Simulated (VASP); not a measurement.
Set up this calculation in VASP 6.6.1, as the native input.

- Task: single point
- Functional: r2SCAN
- Potentials or basis: VASP PAW PBE potentials, release 64 (Th, Si, Au)
- Cutoff: 520 eV
- k mesh: 6 × 6 × 6
- Occupations: fermi-dirac, width 0.05 eV
- Spin: no spin polarisation
- Dipole correction: no
- Further INCAR settings: ALGO = Normal; EDIFF = 1e-06; NBANDS = 20

ThSiAu:

```
CELL_PARAMETERS angstrom
4.26000 0.00000 0.00000
-2.13000 3.68927 0.00000
0.00000 0.00000 4.16400
ATOMIC_POSITIONS crystal
Th 0.00000 0.00000 0.50000
Si 0.33333 0.66667 0.50000
Au 0.66667 0.33333 0.00000
```


One way to write it, as run:

POSCAR

```
ThSiAu
1.0
    4.2600000000      0.0000000000      0.0000000000
   -2.1300000000      3.6892682201      0.0000000000
    0.0000000000      0.0000000000      4.1640000000
Th Si Au
1 1 1
Direct
    0.0000000000      0.0000000000      0.5000000000
    0.3333333134      0.6666666269      0.5000000000
    0.6666666567      0.3333333134      1.0000000000
```

INCAR.step1

```
SYSTEM = ThSiAu
PREC = Accurate ; ENCUT = 520
ISMEAR = -1 ; SIGMA = 0.05
LREAL = .False. ; LASPH = .True.
NELM = 100 ; NBANDS = 20
GGA = PE ; ALGO = Normal
EDIFF = 1E-4 ; LWAVE = .True.
LCHARG = .False.
```

INCAR.step2

```
SYSTEM = ThSiAu
PREC = Accurate ; ENCUT = 520
EDIFF = 1E-6 ; ISMEAR = -1
SIGMA = 0.05 ; LREAL = .False.
LASPH = .True. ; NELM = 100
ALGO = Normal ; ISIF = 2
LWAVE = .False. ; LCHARG = .False.
METAGGA = R2SCAN ; LMIXTAU = .True.
NBANDS = 20 ; ISTART = 1
```

KPOINTS

```
regular mesh
0
Gamma
  6 6 6
  0 0 0
```

Potentials or basis: VASP PAW PBE potentials, release 64 (Th, Si, Au).

Launch:

```console
$ cat potpaw_PBE.64/Th/POTCAR potpaw_PBE.64/Si/POTCAR potpaw_PBE.64/Au/POTCAR > POTCAR
$ cp INCAR.step1 INCAR
$ mpirun -np 1 vasp_std > vasp.out
$ cp INCAR.step2 INCAR
$ mpirun -np 1 vasp_std > vasp.out
```

Results of the run:

```yaml
Pressure: 24.7 GPa
Band_gap_on_the_k_mesh: none (metal or under the smearing width)
```

Caveat: so large a pressure means that the cell lies far from this level's equilibrium, or that cutoff or potentials fall short; the potentials were made for another functional, which shifts forces and pressure; spin-orbit coupling is left out, which moves the levels of the heavy elements.

It took 80 s on 1 thread of AMD EPYC 9R45 96-Core Processor (Zen 5), on a shared host, peak memory 0.19 GiB.
